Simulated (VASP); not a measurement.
# Zn on the In site in InP, part 6 of 8

Aim: the formation energy and local structure of Zn on the In site in InP. The start is a cell from a database of measured crystal structures.

VASP 6.6.1, plane waves and PAW; the level of theory is named at each step.

So far. Step 6 (Reference In): The run ended after 8 ionic steps, 0.002 eV below its first step, once forces and stress met EDIFFG = -0.02. Step 6 (Reference In): Energy at zero smearing: -2.97124 eV.

The database entry behind the starting cell differs from later determinations by our own check (0.1 to 0.3 % short, probably kX units), so it need not match the best structure at ambient conditions.

## Step 7: Reference P

This step: PBEsol; plane waves and PAW (P) (VASP 6.6.1).

System of this step: P. The structure is orthorhombic, space group Cmce (No. 64). The conventional cell has a = 3.295 Å, b = 10.930 Å, c = 4.544 Å, α = 90.00°, β = 90.00°, γ = 90.00°. Nearest to P lie 3 P at 2.20 to 2.25 Å.

P is not exchanged here; its energy serves the host's formation enthalpy.

INCAR

```
SYSTEM = P
PREC = Normal
ENCUT = 300
EDIFF = 1E-05
NELM = 120
ISMEAR = 0
SIGMA = 0.1
LREAL = Auto
ALGO = Fast
GGA = PS
NBANDS = 16
LORBIT = 11
LWAVE = .FALSE.
LCHARG = .FALSE.
KPAR = 8
IBRION = 2
NSW = 25
ISIF = 3
EDIFFG = -0.02
POTIM = 0.4
```

POSCAR

```
P
1.0
    1.6477431241     -5.4650377251      0.0000000000
    1.6477431241      5.4650377251      0.0000000000
    0.0000000000      0.0000000000      4.5436355900
P
4
Direct
    0.4041431300      0.5958568700      0.9111848300
    0.5958568700      0.4041431300      0.0888151700
    0.0958568700      0.9041431300      0.4111848300
    0.9041431300      0.0958568700      0.5888151700
```

KPOINTS

```
Automatic mesh
0
Gamma
8 8 6
0 0 0
```

PAW data sets: P (PBE family, release 64).

The run is started by

```console
$ mpirun -np 8 vasp_std
```

What it wrote:

```text
[banner, memory and clock lines left out]
running    8 mpi-ranks, on    1 nodes
 distrk:  each k-point on    1 cores,    8 groups
 distr:  one band on    1 cores,    1 groups

 POSCAR found type information on POSCAR P
 POSCAR found :  1 types and       4 ions
 [... a notice as in an earlier step ...]

 [... a notice as in an earlier step ...]

 [... a notice as in an earlier step ...]

 LDA part: xc-table for (Slater+PW92), standard interpolation
 POSCAR, INCAR and KPOINTS ok, starting setup
 FFT: planning ... GRIDC
 FFT: planning ... GRID_SOFT
 FFT: planning ... GRID
 WAVECAR not read
 entering main loop
       N       E                     dE             d eps       ncg     rms          rms(c)
DAV:   1     0.438983668907E+02    0.43898E+02   -0.62048E+03  2688   0.682E+02
DAV:   2    -0.204812731206E+02   -0.64380E+02   -0.62286E+02  3696   0.140E+02
DAV:   3    -0.231381929902E+02   -0.26569E+01   -0.26493E+01  3584   0.312E+01
DAV:   4    -0.231659329603E+02   -0.27740E-01   -0.27733E-01  3512   0.373E+00
DAV:   5    -0.231665171996E+02   -0.58424E-03   -0.58421E-03  3672   0.486E-01    0.103E+01
RMM:   6    -0.230100211230E+02    0.15650E+00   -0.67285E-02  2688   0.130E+00    0.612E+00
RMM:   7    -0.229416538315E+02    0.68367E-01   -0.14893E-01  2728   0.200E+00    0.212E-01
RMM:   8    -0.229412790716E+02    0.37476E-03   -0.14717E-02  2688   0.793E-01    0.771E-02
RMM:   9    -0.229414979304E+02   -0.21886E-03   -0.28074E-03  2717   0.345E-01    0.106E-01
RMM:  10    -0.229415543347E+02   -0.56404E-04   -0.53640E-04  2755   0.159E-01    0.945E-02
RMM:  11    -0.229415931917E+02   -0.38857E-04   -0.17283E-04  2635   0.860E-02    0.611E-02
RMM:  12    -0.229415845616E+02    0.86301E-05   -0.48445E-05  2533   0.441E-02
   1 F= -.22941585E+02 E0= -.22941433E+02  d E =-.229416E+02
 curvature:   0.00 expect dE= 0.000E+00 dE for cont linesearch  0.000E+00
 trial: gam= 0.00000 g(F)=  0.127E-01 g(S)=  0.712E-02 ort = 0.000E+00 (trialstep = 0.100E+01)
 search vector abs. value=  0.198E-01
 bond charge predicted
       N       E                     dE             d eps       ncg     rms          rms(c)
DAV:   1    -0.229627806191E+02   -0.21187E-01   -0.42432E-01  3144   0.328E+00    0.424E-01
RMM:   2    -0.229586405974E+02    0.41400E-02   -0.16915E-02  2688   0.834E-01    0.228E-01
RMM:   3    -0.229568401794E+02    0.18004E-02   -0.72888E-03  2688   0.496E-01    0.737E-02
RMM:   4    -0.229569061962E+02   -0.66017E-04   -0.91382E-04  2702   0.208E-01    0.691E-02
RMM:   5    -0.229569140010E+02   -0.78048E-05   -0.15301E-04  2723   0.848E-02    0.309E-02
RMM:   6    -0.229569176743E+02   -0.36733E-05   -0.35892E-05  2211   0.381E-02
   2 F= -.22956918E+02 E0= -.22956766E+02  d E =-.153331E-01
[... from here on, the cycles between the ionic steps are left out ...]
   3 F= -.22961830E+02 E0= -.22961600E+02  d E =-.202455E-01
   4 F= -.22964304E+02 E0= -.22964145E+02  d E =-.227196E-01
   5 F= -.22976138E+02 E0= -.22975926E+02  d E =-.118340E-01
   6 F= -.22992394E+02 E0= -.22991613E+02  d E =-.280900E-01
   7 F= -.22983190E+02 E0= -.22982786E+02  d E =-.188863E-01
   8 F= -.22996129E+02 E0= -.22995528E+02  d E =-.318246E-01
   9 F= -.23006241E+02 E0= -.23005644E+02  d E =-.101122E-01
  10 F= -.23025265E+02 E0= -.23024675E+02  d E =-.291366E-01
  11 F= -.23009415E+02 E0= -.23007675E+02  d E =-.132862E-01
  12 F= -.23028104E+02 E0= -.23027434E+02  d E =-.319755E-01
  13 F= -.23029847E+02 E0= -.23029064E+02  d E =-.174251E-02
  14 F= -.23029915E+02 E0= -.23029073E+02  d E =-.181107E-02
  15 F= -.23029947E+02 E0= -.23029125E+02  d E =-.184260E-02
  16 F= -.23030610E+02 E0= -.23029815E+02  d E =-.663046E-03
  17 F= -.23031412E+02 E0= -.23030692E+02  d E =-.146480E-02
  18 F= -.23031893E+02 E0= -.23031162E+02  d E =-.481558E-03
  19 F= -.23032321E+02 E0= -.23031566E+02  d E =-.909378E-03
 curvature:  -2.04 expect dE=-0.855E-03 dE for cont linesearch -0.205E-05
 trial: gam= 0.15909 g(F)=  0.168E-04 g(S)=  0.402E-03 ort = 0.612E-04 (trialstep = 0.640E+00)
 search vector abs. value=  0.533E-03
 bond charge predicted
       N       E                     dE             d eps       ncg     rms          rms(c)
DAV:   1    -0.230326549067E+02   -0.33770E-03   -0.62764E-03  3560   0.423E-01    0.695E-02
RMM:   2    -0.230325681291E+02    0.86778E-04   -0.23641E-04  2688   0.986E-02    0.351E-02
RMM:   3    -0.230325238264E+02    0.44303E-04   -0.98033E-05  2688   0.584E-02    0.591E-03
RMM:   4    -0.230325242109E+02   -0.38453E-06   -0.12034E-05  1649   0.239E-02
  20 F= -.23032524E+02 E0= -.23031762E+02  d E =-.203263E-03
 trial-energy change:   -0.000203  1 .order   -0.000208   -0.000274   -0.000141
 step:   1.3157(harm=  1.3157)  dis= 0.00063  next Energy=   -23.032603 (dE=-0.282E-03)
 reached required accuracy - stopping structural energy minimisation
```

Run time: 26 s. Hardware: 8 MPI ranks of AMD EPYC 9R45, shared host; peak memory 1.1 GiB; 3.3 min of CPU time.

Parts of OUTCAR (step 7):

```text
   k-points           NKPTS =     84   k-points in BZ     NKDIM =     84   number of bands    NBANDS=     16

   ENCUT  =  300.0 eV  22.05 Ry    4.70 a.u.   8.06  8.06  6.42*2*pi/ulx,y,z

   NELECT =      20.0000    total number of electrons

 E-fermi :   7.2675

 k-point     1 :       0.0000    0.0000    0.0000
  band No.  band energies     occupation
    ...
      6       3.0816      2.00000
      7       3.2524      2.00000
      8       4.3943      2.00000
      9       4.7038      2.00000
     10       5.9643      2.00000
     11       8.3061      0.00000
     12       8.5024      0.00000
     13       9.2078      0.00000
     14      10.7695      0.00000
     15      12.7997      0.00000
    ...

  Total        0.0590430     -0.0061525      0.0686495      0.0000000      0.0000000      0.0000000
  in kB        1.3362818     -0.1392449      1.5536994      0.0000000      0.0000000      0.0000000
  external PRESSURE =       0.9169121 kB  Pullay stress =       0.0000000 kB

 POSITION                                       TOTAL-FORCE (eV/Angst)
 -----------------------------------------------------------------------------------
      1.65847      1.08553      3.86482         0.000000     -0.003541     -0.018980
      1.65847     -1.08553      0.29641         0.000000      0.003541      0.018980
      1.65847      4.04334      1.78420         0.000000      0.003541     -0.018980
      1.65847     -4.04334      2.37703         0.000000     -0.003541      0.018980
 -----------------------------------------------------------------------------------
    total drift:                               -0.000000      0.000000     -0.000000

  FREE ENERGIE OF THE ION-ELECTRON SYSTEM (eV)
  ---------------------------------------------------
  free  energy   TOTEN  =       -23.0325242109 eV

  energy  without entropy=      -23.0310000133  energy(sigma->0) =      -23.03176211

[... 1 part as in an earlier step ...]

[... 15 further parts left out ...]
```

CONTCAR:

```
P
   1.00000000000000
     1.6584688006575974   -5.1288725112421165   -0.0000000000000000
     1.6584688006575974    5.1288725112421165    0.0000000000000000
     0.0000000000000000   -0.0000000000000000    4.1612294062600270
  P
     4
Direct
     0.3941747131754537    0.6058252868245459    0.9287682035643965
     0.6058252868245459    0.3941747131754537    0.0712317964356034
     0.1058252868245462    0.8941747131754539    0.4287682035643966
     0.8941747131754539    0.1058252868245462    0.5712317964356034
```

After so large a change of volume the plane waves of the start cell no longer fit, so the final stress carries a basis-set error. The run keeps the 8 symmetry operations of its start, so it cannot find a distortion of lower symmetry.

Step by step:

```csv
step,energy less that of the first step (eV),largest force (eV/Å),pressure (GPa),volume (Å³)
1,0.0000,0.2865,-0.93,81.83
2,-0.0153,0.2077,-0.47,80.71
3,-0.0202,0.2850,0.47,78.39
4,-0.0227,0.2207,0.17,79.24
5,-0.0346,0.1342,-0.14,78.64
6,-0.0508,0.0504,-0.71,77.27
7,-0.0416,0.3747,-1.64,74.53
8,-0.0545,0.1364,-0.99,76.43
9,-0.0647,0.1037,-0.78,75.60
10,-0.0837,0.0241,-0.11,73.14
11,-0.0678,0.2836,1.98,68.25
12,-0.0865,0.1028,0.53,71.55
13,-0.0883,0.0592,-0.02,71.51
14,-0.0883,0.0609,-0.21,71.49
15,-0.0884,0.0603,-0.13,71.50
16,-0.0890,0.0368,-0.15,71.40
17,-0.0898,0.0384,-0.15,71.13
18,-0.0903,0.0268,-0.03,70.99
19,-0.0907,0.0104,0.21,70.70
20,-0.0909,0.0193,0.09,70.79
```

```csv
"conventional cell, symmetrised",before,after,change
a (Å),3.295,3.317,+0.7 %
b (Å),10.930,10.258,-6.2 %
c (Å),4.544,4.161,-8.4 %
volume (Å³/atom),20.46,17.70,-13.5 %
```

The atoms that moved most (Å, as changes of fractional coordinates times the final cell):

```
atom     dx      dy      dz  length
  P1  0.000   0.102   0.073   0.126
  P4  0.000   0.102  -0.073   0.126
  P2  0.000  -0.102  -0.073   0.126
  P3  0.000  -0.102   0.073   0.126
```

The relaxed structure:

```
P
1.0
     1.65847   -5.12887    0.00000
     1.65847    5.12887    0.00000
     0.00000    0.00000    4.16123
P
4
Direct
  0.39417 0.60583 0.92877
  0.60583 0.39417 0.07123
  0.10583 0.89417 0.42877
  0.89417 0.10583 0.57123
```

Numbers from this step:

```
electronic cycles       : 121
electrons               : 20
free energy (TOTEN)     : -23.03 eV
energy at zero smearing : -23.03 eV
Fermi energy            : 7.268 eV
```

The run ended after 20 ionic steps, 0.091 eV below its first step, once forces and stress met EDIFFG = -0.02.

Energy at zero smearing: -23.03176 eV.

(Continued in part 7 of 8.)

[Lines on the potential files, build, host, timing and source positions are cut from VASP's logs without a mark.]

[Logs are printed without paths, hosts, clocks, repeated set-up lines and the standing remarks that a program may print on its own settings, such as how far it seeks lower states.]

[Hosts, paths, dates, database ids (printed as entryN), source tags and the programs' standing remarks are cut or masked in the printed files.]

[In band tables of VASP the shares of atoms and orbitals are scaled to a sum of 1 inside the atoms' spheres.]

[Runs that stopped without an error message from VASP are left out.]
